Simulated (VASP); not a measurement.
# PtS2 (P-3m1) in VASP: further runs

The runs below take PtS2 through optics ip, optics panel, with AM05, PBE.

All numbers are computed with VASP 6.6.1; they aren't measurements. Logs are shortened: lines on timing, memory, paths and dates and some standing lists are left out, and cuts for length are marked.

**1. The crystal as given**

Symmetry: P-3m1, No. 164, trigonal system. Conventional cell: a = 3.543 Å, b = 3.543 Å, c = 5.039 Å, α = 90.00°, β = 90.00°, γ = 120.00°. Around Pt (site symmetry -3m) lie 6 S at 2.34 Å. S (site symmetry 3m) is surrounded by 3 Pt at 2.34 Å.

**2. Optics ip, AM05**

Contents of INCAR:

```
SYSTEM = PtS2
PREC = Accurate ; ENCUT = 300
ISMEAR = 0 ; SIGMA = 0.02
EDIFF = 1E-7 ; LASPH = .True.
KPAR = 4 ; LWAVE = .True.
LCHARG = .False. ; LOPTICS = .True.
ALGO = Normal ; NBANDS = 31
NEDOS = 2000 ; CSHIFT = 0.1
GGA = AM
```

Contents of KPOINTS:

```
k-points
0
Gamma
  6 6 4
```

Contents of POSCAR:

```
PtS2
1.0
    3.5432000000      0.0000000000      0.0000000000
   -1.7716000000      3.0685012107      0.0000000000
    0.0000000000      0.0000000000      5.0388000000
Pt S
1 2
Direct
    0.0000000000      0.0000000000      0.0000000000
    0.6666666667      0.3333333333      0.7730000000
    0.3333333333      0.6666666667      0.2270000000
```

Potentials or basis: VASP PAW PBE potentials, release 64 (Pt, S).

The run is started by

```sh
cat potpaw_PBE.64/Pt/POTCAR potpaw_PBE.64/S/POTCAR > POTCAR
mpirun -np 4 vasp_std > vasp.out
```

OUTCAR:

```text
SYSTEM = PtS2
   PREC = Accurate
   ENCUT = 300
   ISMEAR = 0
   EDIFF = 1E-7
   LASPH = .True.

   CSHIFT = 0.1
   GGA = AM

 ion  position               nearest neighbor table
   1  0.000  0.000  0.000-   2 2.34   3 2.34   2 2.34   3 2.34   2 2.34   3 2.34
   2  0.667  0.333  0.773-   1 2.34   1 2.34   1 2.34
   3  0.333  0.667  0.227-   1 2.34   1 2.34   1 2.34

  LATTYP: Found a hexagonal cell.
 ALAT       =     3.5432000000
 C/A-ratio  =     1.4221043125

  Lattice vectors:

 A1 = (   3.5432000000,   0.0000000000,   0.0000000000)
 A2 = (  -1.7716000000,   3.0685012107,   0.0000000000)
 A3 = (   0.0000000000,   0.0000000000,   5.0388000000)

Analysis of symmetry for initial positions (statically):
=====================================================================
 Subroutine PRICEL returns:
 Original cell was already a primitive cell.

 Routine SETGRP: Setting up the symmetry group for a
 hexagonal supercell.

 Subroutine GETGRP returns: Found 12 space group operations
 (whereof 12 operations were pure point group operations)
 out of a pool of 24 trial point group operations.

The static configuration has the point symmetry D_3d.

Analysis of symmetry for dynamics (positions and initial velocities):
=====================================================================
 Subroutine PRICEL returns:
 Original cell was already a primitive cell.

 Routine SETGRP: Setting up the symmetry group for a
 hexagonal supercell.

 Subroutine GETGRP returns: Found 12 space group operations
[... 797 lines left out ...]
  Total        1.8034414      1.8034414      1.8873842      0.0000000      0.0000000      0.0000000
  in kB       52.7428419     52.7428419     55.1978061      0.0000000      0.0000000      0.0000000
  external PRESSURE =      53.5611633 kB  Pullay stress =       0.0000000 kB

 VOLUME and BASIS-vectors are now :
 -----------------------------------------------------------------------------
  energy-cutoff  :      300.00
  volume of cell :       54.78
      direct lattice vectors                 reciprocal lattice vectors
     3.543200000  0.000000000  0.000000000     0.282230752  0.162946001  0.000000000
    -1.771600000  3.068501211  0.000000000     0.000000000  0.325892001  0.000000000
     0.000000000  0.000000000  5.038800000     0.000000000  0.000000000  0.198459951

 POSITION                                       TOTAL-FORCE (eV/Angst)
 -----------------------------------------------------------------------------------
      0.00000      0.00000      0.00000         0.000000      0.000000      0.000000
      1.77160      1.02283      3.89499         0.000000      0.000000     -0.759786
     -0.00000      2.04567      1.14381        -0.000000     -0.000000      0.759786
 -----------------------------------------------------------------------------------
    total drift:                                0.000000     -0.000000      0.000000

  FREE ENERGIE OF THE ION-ELECTRON SYSTEM (eV)
  ---------------------------------------------------
  free  energy   TOTEN  =       -16.1642325743 eV

  energy  without entropy=      -16.1642325743  energy(sigma->0) =      -16.16423257

 electrical conductivity sigma (Mega S m-1) (frequency dependency in vasprun.xml)
  --------------------------------------------------------------------------------------
       0.000       0.000       0.000
       0.000       0.000       0.000
       0.000       0.000       0.000

  frequency dependent IMAGINARY DIELECTRIC FUNCTION (independent particle, no local field effects) density-density
     E(ev)      X         Y         Z        XY        YZ        ZX
  --------------------------------------------------------------------------------------------------------------
     0.00000     0.00000     0.00000     0.00000     0.00000     0.00000     0.00000
     0.47623     0.36647     0.36647     0.19695     0.00000     0.00000    -0.00000
     0.95246     1.18613     1.18613     0.71496     0.00000     0.00000    -0.00000
     1.42869     9.01283     9.01283     9.21471    -0.00000     0.00000    -0.00000
     1.90492    20.40609    20.40609     5.25260     0.00000    -0.00000    -0.00000
     2.38115    22.24309    22.24309     7.55460    -0.00000     0.00000    -0.00000
[... 92 lines left out ...]
    46.67062     0.00108     0.00108     0.00111    -0.00000    -0.00000     0.00000
    47.14685     0.00104     0.00104     0.00107    -0.00000    -0.00000     0.00000

  frequency dependent      REAL DIELECTRIC FUNCTION (independent particle, no local field effects) density-density
     E(ev)        X           Y           Z          XY          YZ          ZX
  --------------------------------------------------------------------------------------------------------------
     0.00000    20.29626    20.29626    11.72619    -0.00000    -0.00000    -0.00000
     0.47623    21.10435    21.10435    12.15397    -0.00000    -0.00000    -0.00000
     0.95246    24.34375    24.34375    13.98038    -0.00000    -0.00000    -0.00000
     1.42869    36.41412    36.41412    20.89007     0.00000     0.00000    -0.00000
     1.90492    12.74818    12.74818     6.91942    -0.00000    -0.00000    -0.00000
     2.38115    10.51961    10.51961     6.23679    -0.00000     0.00000     0.00000
[... 92 lines left out ...]
    46.67062     0.76952     0.76952     0.76917     0.00000     0.00000    -0.00000
    47.14685     0.77458     0.77458     0.77434     0.00000     0.00000    -0.00000

  frequency dependent IMAGINARY DIELECTRIC FUNCTION (independent particle, no local field effects) current-current
     E(ev)      X         Y         Z        XY        YZ        ZX
  --------------------------------------------------------------------------------------------------------------
     0.00000   161.85749   161.85749    89.97837    -0.00000     0.00000     0.00000
     0.47623     8.79562     8.79562     4.87374    -0.00000     0.00000     0.00000
     0.95246     6.07741     6.07741     3.43445    -0.00000     0.00000     0.00000
     1.42869    13.95017    13.95017    11.97960     0.00000     0.00000     0.00000
     1.90492    21.56739    21.56739     5.85915    -0.00000     0.00000     0.00000
     2.38115    23.00544    23.00544     7.98183    -0.00000    -0.00000     0.00000
[... 92 lines left out ...]
    46.67062     0.00009     0.00009     0.00012    -0.00000     0.00000     0.00000
    47.14685     0.00009     0.00009     0.00011    -0.00000     0.00000     0.00000

  frequency dependent      REAL DIELECTRIC FUNCTION (independent particle, no local field effects) current-current
     E(ev)        X           Y           Z          XY          YZ          ZX
  --------------------------------------------------------------------------------------------------------------
     0.00000    20.13332    20.13332    11.64078    -0.00000     0.00000     0.00000
     0.47623    20.91938    20.91938    12.05483    -0.00000     0.00000     0.00000
     0.95246    24.05697    24.05697    13.80945    -0.00000     0.00000     0.00000
     1.42869    35.08798    35.08798    19.55293    -0.00000     0.00000     0.00000
     1.90492    10.62905    10.62905     6.38762    -0.00000    -0.00000     0.00000
     2.38115     8.66661     8.66661     5.60868     0.00000    -0.00000    -0.00000
[... 92 lines left out ...]
    46.67062     0.76960     0.76960     0.76922     0.00000    -0.00000    -0.00000
    47.14685     0.77466     0.77466     0.77438     0.00000    -0.00000    -0.00000
```

It took 9.3 s on 4 MPI ranks of AMD EPYC 7R43 (Zen 3), shared host; peak memory 0.13 GiB.

What came out:

* Band gap on the k mesh: 0.95 eV, indirect (least direct gap 1.48 eV)

Caveat: the cutoff is under 1.25 times the usual one of these potentials, so pressure, stress and relaxed cells hold a basis-set (Pulay) error; the PAW data sets were made with another functional, which shifts forces and pressure a little; spin-orbit coupling is left out, which moves the levels of the heavy elements.

**3. Optics ip, PBE, non-collinear spin, spin-orbit coupling**

Changes to INCAR since step 2:

```diff
@@ -6,4 +6,5 @@
 LCHARG = .False. ; LOPTICS = .True.
-ALGO = Normal ; NBANDS = 31
+ALGO = Normal ; NBANDS = 62
 NEDOS = 2000 ; CSHIFT = 0.1
-GGA = AM
+GGA = PE ; LSORBIT = .True.
+MAGMOM = 9*0 ; GGA_COMPAT = .False.
```

KPOINTS is that of step 2.

POSCAR is that of step 2.

Potentials or basis: VASP PAW PBE potentials, release 64 (Pt, S).

The run is started by

```sh
cat potpaw_PBE.64/Pt/POTCAR potpaw_PBE.64/S/POTCAR > POTCAR
mpirun -np 4 vasp_ncl > vasp.out
```

OUTCAR:

```text
SYSTEM = PtS2
   PREC = Accurate
   ENCUT = 300
   ISMEAR = 0
   EDIFF = 1E-7
   LASPH = .True.

   CSHIFT = 0.1
   GGA = PE
   LSORBIT = .True.

 ion  position               nearest neighbor table
   1  0.000  0.000  0.000-   2 2.34   3 2.34   2 2.34   3 2.34   2 2.34   3 2.34
   2  0.667  0.333  0.773-   1 2.34   1 2.34   1 2.34
   3  0.333  0.667  0.227-   1 2.34   1 2.34   1 2.34

  LATTYP: Found a hexagonal cell.
 ALAT       =     3.5432000000
 C/A-ratio  =     1.4221043125

  Lattice vectors:

 A1 = (   3.5432000000,   0.0000000000,   0.0000000000)
 A2 = (  -1.7716000000,   3.0685012107,   0.0000000000)
[... 1553 lines left out ...]

 Spin-Orbit-Coupling matrix elements

 Ion:    1  E_soc:     -0.7613298
 l=   1
     0.0000000    -0.0372307    -0.0396650
    -0.0372307     0.0000000    -0.0372307
    -0.0396650    -0.0372307     0.0000000
 l=   2
     0.0000000    -0.0197750     0.0000000    -0.0197750    -0.0680006
    -0.0197750     0.0000000    -0.0477264    -0.0239849    -0.0197750
     0.0000000    -0.0477264     0.0000000    -0.0477264     0.0000000
    -0.0197750    -0.0239849    -0.0477264     0.0000000    -0.0197750
    -0.0680006    -0.0197750     0.0000000    -0.0197750     0.0000000
 l=   3
     0.0000000     0.0000000     0.0000000     0.0000000     0.0000000     0.0000000     0.0000000
     0.0000000     0.0000000     0.0000000     0.0000000     0.0000000     0.0000000     0.0000000
     0.0000000     0.0000000     0.0000000     0.0000000     0.0000000     0.0000000     0.0000000
     0.0000000     0.0000000     0.0000000     0.0000000     0.0000000     0.0000000     0.0000000
[... 29 lines left out ...]
 l=   2
     0.0000000     0.0000000     0.0000000     0.0000000     0.0000000
     0.0000000     0.0000000     0.0000000     0.0000000     0.0000000
     0.0000000     0.0000000     0.0000000     0.0000000     0.0000000
     0.0000000     0.0000000     0.0000000     0.0000000     0.0000000
     0.0000000     0.0000000     0.0000000     0.0000000     0.0000000
 l=   3
     0.0000000     0.0000000     0.0000000     0.0000000     0.0000000     0.0000000     0.0000000
     0.0000000     0.0000000     0.0000000     0.0000000     0.0000000     0.0000000     0.0000000
     0.0000000     0.0000000     0.0000000     0.0000000     0.0000000     0.0000000     0.0000000
     0.0000000     0.0000000     0.0000000     0.0000000     0.0000000     0.0000000     0.0000000
     0.0000000     0.0000000     0.0000000     0.0000000     0.0000000     0.0000000     0.0000000
     0.0000000     0.0000000     0.0000000     0.0000000     0.0000000     0.0000000     0.0000000
     0.0000000     0.0000000     0.0000000     0.0000000     0.0000000     0.0000000     0.0000000

=======================================================================

 ========================================================
```

OSZICAR:

```text
N       E                     dE             d eps       ncg     rms          rms(c)
DAV:   1     0.850095288198E+02    0.85010E+02   -0.63460E+03  3024   0.404E+02
DAV:   2    -0.129377473562E+02   -0.97947E+02   -0.91585E+02  3622   0.133E+02
DAV:   3    -0.170395476247E+02   -0.41018E+01   -0.40450E+01  3504   0.258E+01
DAV:   4    -0.170758085062E+02   -0.36261E-01   -0.36251E-01  3496   0.263E+00
DAV:   5    -0.170763624132E+02   -0.55391E-03   -0.55389E-03  3526   0.316E-01    0.213E+01
DAV:   6    -0.158830993414E+02    0.11933E+01   -0.22086E+00  3194   0.143E+01    0.136E+01
DAV:   7    -0.156765199455E+02    0.20658E+00   -0.57267E-01  3168   0.587E+00    0.677E+00
DAV:   8    -0.156486539622E+02    0.27866E-01   -0.34126E-02  3442   0.118E+00    0.123E+00
DAV:   9    -0.156479653102E+02    0.68865E-03   -0.33660E-03  3570   0.309E-01    0.410E-01
DAV:  10    -0.156480901553E+02   -0.12485E-03   -0.23510E-04  3422   0.802E-02    0.149E-01
DAV:  11    -0.156482085555E+02   -0.11840E-03   -0.58037E-05  3274   0.346E-02    0.457E-02
DAV:  12    -0.156482168203E+02   -0.82647E-05   -0.80002E-06  3506   0.126E-02    0.129E-02
DAV:  13    -0.156482186901E+02   -0.18698E-05   -0.11015E-06  3360   0.461E-03    0.654E-03
DAV:  14    -0.156482195606E+02   -0.87052E-06   -0.32033E-07  3358   0.232E-03    0.263E-03
DAV:  15    -0.156482199639E+02   -0.40330E-06   -0.96951E-08  3304   0.145E-03    0.111E-03
DAV:  16    -0.156482199396E+02    0.24292E-07   -0.15402E-08  2784   0.530E-04
   1 F= -.15648220E+02 E0= -.15648220E+02  d E =-.179573E-14  mag=     0.0000     0.0000     0.0000
 imaginary and real dielectric function
```

Run time: 25 s. Hardware: 4 MPI ranks of AMD EPYC 7R43 (Zen 3), shared host; peak memory 0.23 GiB.

Results:

| Item | Value |
| --- | --- |
| Band gap on the k mesh | 1.00 eV, indirect (least direct gap 1.50 eV) |

Caveat: the cutoff is under 1.25 times the usual one of these potentials, so pressure, stress and relaxed cells hold a basis-set (Pulay) error.

(Part 1 of 2 ends here.)
